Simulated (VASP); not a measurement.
# CaBr2 (Pnnm) in VASP: single point with r2SCAN

Aim: the single point of CaBr2 with r2SCAN.

Program: VASP 6.6.1. These are calculated values, not measurements. Logs are shortened: lines on timing, memory, paths and dates and some standing lists are left out, and cuts for length are marked.

### Step 1. The cell of the first run

It takes space group Pnnm (No. 58, orthorhombic). Conventional cell: a = 6.610 Å, b = 6.917 Å, c = 4.338 Å, α = 90.00°, β = 90.00°, γ = 90.00°. Within 3.8 Å of Ca (site symmetry 2/m) lie 6 Br at 2.90 to 2.91 Å. Within 3.9 Å of Br (site symmetry m) lie 3 Ca at 2.90 to 2.91 Å and 1 Br at 3.84 Å.

### Step 2. Single point, r2SCAN

Contents of POSCAR:

```
CaBr2
1.0
    6.6095950062      0.0000000000      0.0000000000
    0.0000000000      6.9165473590      0.0000000000
    0.0000000000      0.0000000000      4.3383730373
Ca Br
2 4
Direct
    0.0000000000      0.0000000000      0.0000000000
    0.5000000000      0.5000000000      0.5000000000
    0.2660629427      0.3359394223      0.0000000000
    0.7339370573      0.6640605777      0.0000000000
    0.7660629427      0.1640605777      0.5000000000
    0.2339370573      0.8359394223      0.5000000000
```

Contents of INCAR.step1:

```
SYSTEM = CaBr2
PREC     = Accurate       ! precision mode
ENCUT    = 520            ! plane-wave cutoff, eV
ISMEAR   = 0              ! smearing method
SIGMA    = 0.02           ! smearing width, eV
LREAL    = .FALSE.        ! projectors in reciprocal space
LASPH    = .TRUE.         ! aspherical terms in the spheres
NELM     = 100            ! most SCF steps
NBANDS   = 33             ! bands
GGA      = PE             ! functional
ALGO     = Normal         ! electronic algorithm
EDIFF    = 1E-4           ! SCF threshold, eV
LWAVE    = .TRUE.         ! write WAVECAR
LCHARG   = .FALSE.        ! write CHGCAR
```

Contents of INCAR.step2:

```
SYSTEM = CaBr2
PREC     = Accurate       ! precision mode
ENCUT    = 520            ! plane-wave cutoff, eV
EDIFF    = 1E-6           ! SCF threshold, eV
ISMEAR   = 0              ! smearing method
SIGMA    = 0.02           ! smearing width, eV
LREAL    = .FALSE.        ! projectors in reciprocal space
LASPH    = .TRUE.         ! aspherical terms in the spheres
NELM     = 100            ! most SCF steps
ALGO     = Normal         ! electronic algorithm
ISIF     = 2              ! what is computed and relaxed
LWAVE    = .FALSE.        ! write WAVECAR
LCHARG   = .FALSE.        ! write CHGCAR
METAGGA  = R2SCAN         ! meta-GGA
LMIXTAU  = .TRUE.       
NBANDS   = 33             ! bands
ISTART   = 1
```

Contents of KPOINTS:

```
Automatic mesh
0
G
  4 4 6
  0 0 0
```

Potentials or basis: VASP PAW PBE potentials, release 64 (Ca_sv, Br).

Started as:

```bash
cat potpaw_PBE.64/Ca_sv/POTCAR potpaw_PBE.64/Br/POTCAR > POTCAR
cp INCAR.step1 INCAR
mpirun -np 1 vasp_std > vasp.out
cp INCAR.step2 INCAR
mpirun -np 1 vasp_std > vasp.out
```

OUTCAR:

```text
SYSTEM = CaBr2
   PREC = Accurate
   ENCUT = 520
   EDIFF = 1E-6
   ISMEAR = 0
   LREAL = .FALSE.
   LASPH = .TRUE.
   NELM = 100
   ISIF = 2
   METAGGA = R2SCAN
   ISTART = 1

 ion  position               nearest neighbor table
   1  0.000  0.000  0.000-   5 2.90   6 2.90   5 2.90   6 2.90   3 2.91   4 2.91
   2  0.500  0.500  0.500-   3 2.90   4 2.90   3 2.90   4 2.90   5 2.91   6 2.91
   3  0.266  0.336  0.000-   2 2.90   2 2.90   1 2.91
   4  0.734  0.664  0.000-   2 2.90   2 2.90   1 2.91
   5  0.766  0.164  0.500-   1 2.90   1 2.90   2 2.91
   6  0.234  0.836  0.500-   1 2.90   1 2.90   2 2.91

  LATTYP: Found a simple orthorhombic cell.
 ALAT       =     4.3383730373
 B/A-ratio  =     1.5235192892
 C/A-ratio  =     1.5942721614

  Lattice vectors:

 A1 = (   0.0000000000,   0.0000000000,   4.3383730373)
 A2 = (   6.6095950062,   0.0000000000,   0.0000000000)
 A3 = (   0.0000000000,   6.9165473590,   0.0000000000)

Analysis of symmetry for initial positions (statically):
=====================================================================
 Subroutine PRICEL returns:
 Original cell was already a primitive cell.

 Routine SETGRP: Setting up the symmetry group for a
 simple orthorhombic supercell.

 Subroutine GETGRP returns: Found  8 space group operations
 (whereof  4 operations were pure point group operations)
 out of a pool of  8 trial point group operations.

The static configuration has the point symmetry C_2h.
 The point group associated with its full space group is D_2h.

Analysis of symmetry for dynamics (positions and initial velocities):
=====================================================================
 Subroutine PRICEL returns:
 Original cell was already a primitive cell.

 Routine SETGRP: Setting up the symmetry group for a
 simple orthorhombic supercell.

 Subroutine GETGRP returns: Found  8 space group operations
 (whereof  4 operations were pure point group operations)
 out of a pool of  8 trial point group operations.

The dynamic configuration has the point symmetry C_2h.
 The point group associated with its full space group is D_2h.

 Subroutine INISYM returns: Found  8 space group operations
 (whereof  4 operations are pure point group operations),
 and found     1 'primitive' translations

----------------------------------------------------------------------------------------

                                     Primitive cell

  volume of cell :     198.3312

  direct lattice vectors                    reciprocal lattice vectors
     6.609595006  0.000000000  0.000000000     0.151295200  0.000000000  0.000000000
     0.000000000  6.916547359  0.000000000     0.000000000  0.144580807  0.000000000
     0.000000000  0.000000000  4.338373037     0.000000000  0.000000000  0.230501156

  length of vectors
     6.609595006  6.916547359  4.338373037     0.151295200  0.144580807  0.230501156

  position of ions in fractional coordinates (direct lattice)
     0.000000000  0.000000000  0.000000000
     0.500000000  0.500000000  0.500000000
     0.266062943  0.335939422  0.000000000
     0.733937057  0.664060578  0.000000000
     0.766062943  0.164060578  0.500000000
     0.233937057  0.835939422  0.500000000

  ion indices of the primitive-cell ions
   primitive index   ion index
                 1           1
                 2           2
                 3           3
                 4           4
                 5           5
                 6           6

----------------------------------------------------------------------------------------

 KPOINTS: Automatic mesh

Automatic generation of k-mesh.
 Grid dimensions read from file:
 generate k-points for:    4    4    6

 Generating k-lattice:

  Cartesian coordinates                     Fractional coordinates (reciprocal lattice)
     0.037823800  0.000000000  0.000000000     0.250000000  0.000000000  0.000000000
     0.000000000  0.036145202  0.000000000     0.000000000  0.250000000  0.000000000
     0.000000000  0.000000000  0.038416859     0.000000000  0.000000000  0.166666667

  Length of vectors
     0.037823800  0.036145202  0.038416859

  Shift w.r.t. Gamma in fractional coordinates (k-lattice)
     0.000000000  0.000000000  0.000000000

 Subroutine IBZKPT returns following result:
 ===========================================

 Found     36 irreducible k-points:

 Following reciprocal coordinates:
            Coordinates               Weight
  0.000000  0.000000  0.000000      1.000000
  0.250000  0.000000  0.000000      2.000000
  0.500000  0.000000  0.000000      1.000000
  0.000000  0.250000  0.000000      2.000000
  0.250000  0.250000  0.000000      4.000000
  0.500000  0.250000  0.000000      2.000000
[... 16 lines left out ...]
  0.250000  0.250000  0.333333      8.000000
  0.500000  0.250000  0.333333      4.000000
 [... further k-points ...]
   k-points           NKPTS =     36   k-points in BZ     NKDIM =     36   number of bands    NBANDS=     33
   number of dos      NEDOS =    301   number of ions     NIONS =      6
   total plane-waves  NPLWV =  86400
   dimension x,y,z NGX =    50 NGY =   54 NGZ =   32
   dimension x,y,z NGXF=   100 NGYF=  108 NGZF=   64
   ions per type =               2   4
   NGX,Y,Z   is equivalent  to a cutoff of  12.58, 12.98, 12.26 a.u.
   NGXF,Y,Z  is equivalent  to a cutoff of  25.15, 25.96, 24.52 a.u.
 SYSTEM =  CaBr2
   PREC   = accura    normal or accurate (medium, high low for compatibility)
   ISTART =      1    job   : 0-new  1-cont  2-samecut
   ICHARG =      0    charge: 1-file 2-atom 10-const
   ISPIN  =      1    spin polarized calculation?
   LNONCOLLINEAR =      F non collinear calculations
   LSORBIT =      F    spin-orbit coupling
   LASPH  =      T    aspherical Exc in radial PAW
   ENCUT  =  520.0 eV  38.22 Ry    6.18 a.u.  12.29 12.86  8.07*2*pi/ulx,y,z
   NELM   =    100;   NELMIN=  2; NELMDL=  0     # of ELM steps
   EDIFF  = 0.1E-05   stopping-criterion for ELM
   LREAL  =      F    real-space projection
   EDIFFG = 0.1E-04   stopping-criterion for IOM
   NSW    =      0    number of steps for IOM
   IBRION =     -1    ionic relax: 0-MD 1-quasi-New 2-CG
   NFREE  =      0    steps in history (QN), initial steepest desc. (CG)
   ISIF   =      2    stress and relaxation
   ISYM   =      2    0-nonsym 1-usesym 2-fastsym
   POTIM  = 0.5000    time-step for ionic-motion
   TEBEG  =    0.0;   TEEND  =   0.0 temperature during run
   PSTRESS=    0.0 pullay stress
   NELECT =      48.0000    total number of electrons
   NUPDOWN=      -1.0000    fix difference up-down
   EMIN   =  10.00;   EMAX   =-10.00  energy-range for DOS
   EFERMI =   0.00;   METHOD = LEGACY
   ISMEAR =     0;   SIGMA  =   0.02  broadening in eV -4-tet -1-fermi 0-gaus
   EFERMI_NEDOS =   21; number of points for ismear=-14 and -15
   IALGO  =     38    algorithm
   IMIX   =      4    mixing-type and parameters
     AMIX     =   0.40;   BMIX     =  1.00
     AMIX_MAG =   1.60;   BMIX_MAG =  1.00
  volume/ion in A,a.u.               =      33.06       223.07
  Fermi-wavevector in a.u.,A,eV,Ry     =   1.020215  1.927926 14.161459  1.040838
  Thomas-Fermi vector in A             =   2.153772
   LORBIT       =      0    0 simple, 1 ext, 2 COOP (PROOUT), +10 PAW based schemes
   METAGGA = R2SCAN    functional components
   LHFCALC =     F    Hartree Fock is set to
   AEXX    =    0.0000 exact exchange contribution
   IVDW    =     0    specifies the selected vdW correction
   LEPSILON=     F    determine dielectric tensor
   LRPA    =     F    only Hartree local field effects (RPA)
 non-spin polarized calculation
 Gauss-broadening in eV      SIGMA  =   0.02
  energy-cutoff  :      520.00
  volume of cell :      198.33
 maximum number of plane-waves:      5364
 NGX is ok and might be reduce to    50
   NGX = 25   NGY = 25   NGZ = 17

 number of electron      48.0000002 magnetization

 Free energy of the ion-electron system (eV)
  ---------------------------------------------------
  ext. energy  EPLUGINS =         0.00000000
  ---------------------------------------------------
  free energy    TOTEN  =       -80.92618217 eV

  energy without entropy =      -80.92618217  energy(sigma->0) =      -80.92618217

 E-fermi :  -0.7341     XC(G=0):  -8.3096

 val. band max:       -0.8885578317   @ k =   0.2500   0.0000   0.0000
 cond. band min:       4.2898903363   @ k =   0.0000   0.0000   0.0000
 fundamental gap:      5.1784481680
 Fermi energy:        -0.7341306468

 k-point     1 :       0.0000    0.0000    0.0000
  band No.  band energies     occupation
      1     -41.5072      2.00000
      2     -41.5067      2.00000
      3     -21.6644      2.00000
      4     -21.6618      2.00000
      5     -21.6374      2.00000
      6     -21.6351      2.00000
[... 25 lines left out ...]
     32       6.3508      0.00000
     33       6.4661      0.00000

 k-point     2 :       0.2500    0.0000    0.0000
  band No.  band energies     occupation
      1     -41.5071      2.00000
      2     -41.5068      2.00000
      3     -21.6605      2.00000
      4     -21.6581      2.00000
      5     -21.6412      2.00000
      6     -21.6390      2.00000
[... 25 lines left out ...]
     32       6.1648      0.00000
     33       6.5383      0.00000

 k-point     3 :       0.5000    0.0000    0.0000
  band No.  band energies     occupation
      1     -41.5070      2.00000
      2     -41.5070      2.00000
      3     -21.6523      2.00000
      4     -21.6523      2.00000
      5     -21.6472      2.00000
      6     -21.6472      2.00000
[... 25 lines left out ...]
     32       6.4213      0.00000
     33       6.5028      0.00000

 k-point     4 :       0.0000    0.2500    0.0000
  band No.  band energies     occupation
      1     -41.5071      2.00000
      2     -41.5068      2.00000
      3     -21.6607      2.00000
      4     -21.6580      2.00000
      5     -21.6413      2.00000
      6     -21.6389      2.00000
[... 673 lines left out ...]
     32       6.3430      0.00000
     33       6.5137      0.00000

 k-point    23 :       0.2500    0.2500    0.3333
  band No.  band energies     occupation
      1     -41.5059      2.00000
      2     -41.5058      2.00000
      3     -21.6714      2.00000
      4     -21.6665      2.00000
      5     -21.6496      2.00000
      6     -21.6408      2.00000
[... 25 lines left out ...]
     32       6.4347      0.00000
     33       6.5775      0.00000

 k-point    24 :       0.5000    0.2500    0.3333
  band No.  band energies     occupation
      1     -41.5058      2.00000
      2     -41.5058      2.00000
      3     -21.6691      2.00000
      4     -21.6691      2.00000
      5     -21.6458      2.00000
      6     -21.6458      2.00000
[... 25 lines left out ...]
     32       6.1517      0.00000
     33       6.8019      0.00000

 [... further k-points ...]
[... 5 lines left out ...]
  --------------------------------------------------------------------------------------
  -------------------------------------------------------------------------------------
  Total        0.1248989      0.1704306      0.2177844      0.0000000      0.0000000      0.0000000
  in kB        1.0089696      1.3767881      1.7593254      0.0000000      0.0000000      0.0000000
  external PRESSURE =       1.3816943 kB  Pullay stress =       0.0000000 kB

 VOLUME and BASIS-vectors are now :
 -----------------------------------------------------------------------------
  energy-cutoff  :      520.00
  volume of cell :      198.33
      direct lattice vectors                 reciprocal lattice vectors
     6.609595006  0.000000000  0.000000000     0.151295200  0.000000000  0.000000000
     0.000000000  6.916547359  0.000000000     0.000000000  0.144580807  0.000000000
     0.000000000  0.000000000  4.338373037     0.000000000  0.000000000  0.230501156

 POSITION                                       TOTAL-FORCE (eV/Angst)
 -----------------------------------------------------------------------------------
      0.00000      0.00000      0.00000         0.000000      0.000000      0.000000
      3.30480      3.45827      2.16919         0.000000      0.000000      0.000000
      1.75857      2.32354      0.00000        -0.013544     -0.002448      0.000000
      4.85103      4.59301      0.00000         0.013544      0.002448     -0.000000
      5.06337      1.13473      2.16919        -0.013544      0.002448      0.000000
      1.54623      5.78181      2.16919         0.013544     -0.002448     -0.000000
 -----------------------------------------------------------------------------------
    total drift:                               -0.000000      0.000000      0.000000

  FREE ENERGIE OF THE ION-ELECTRON SYSTEM (eV)
  ---------------------------------------------------
  free  energy   TOTEN  =       -80.9261821722 eV

  energy  without entropy=      -80.9261821722  energy(sigma->0) =      -80.92618217
```

It took 6.3 min on 1 thread of Intel Xeon 6975P-C (Granite Rapids), shared host; peak memory 0.44 GiB.

What came out:

| Property | Result |
| --- | --- |
| Free energy | -80.9262 eV |
| Pressure | 0.1 GPa |
| Largest force | 0.014 eV/Å |
| Band gap on the k mesh | 5.18 eV (least direct gap 5.19 eV) |

Forces on the atoms (eV/Å):
```
Ca   0.000  0.000  0.000
Ca   0.000  0.000  0.000
Br  -0.014 -0.002  0.000
Br   0.014  0.002  0.000
Br  -0.014  0.002  0.000
Br   0.014 -0.002  0.000
```

Caveat: the PAW data sets were made with another functional, which shifts forces and pressure a little. A k mesh can miss the band edges.
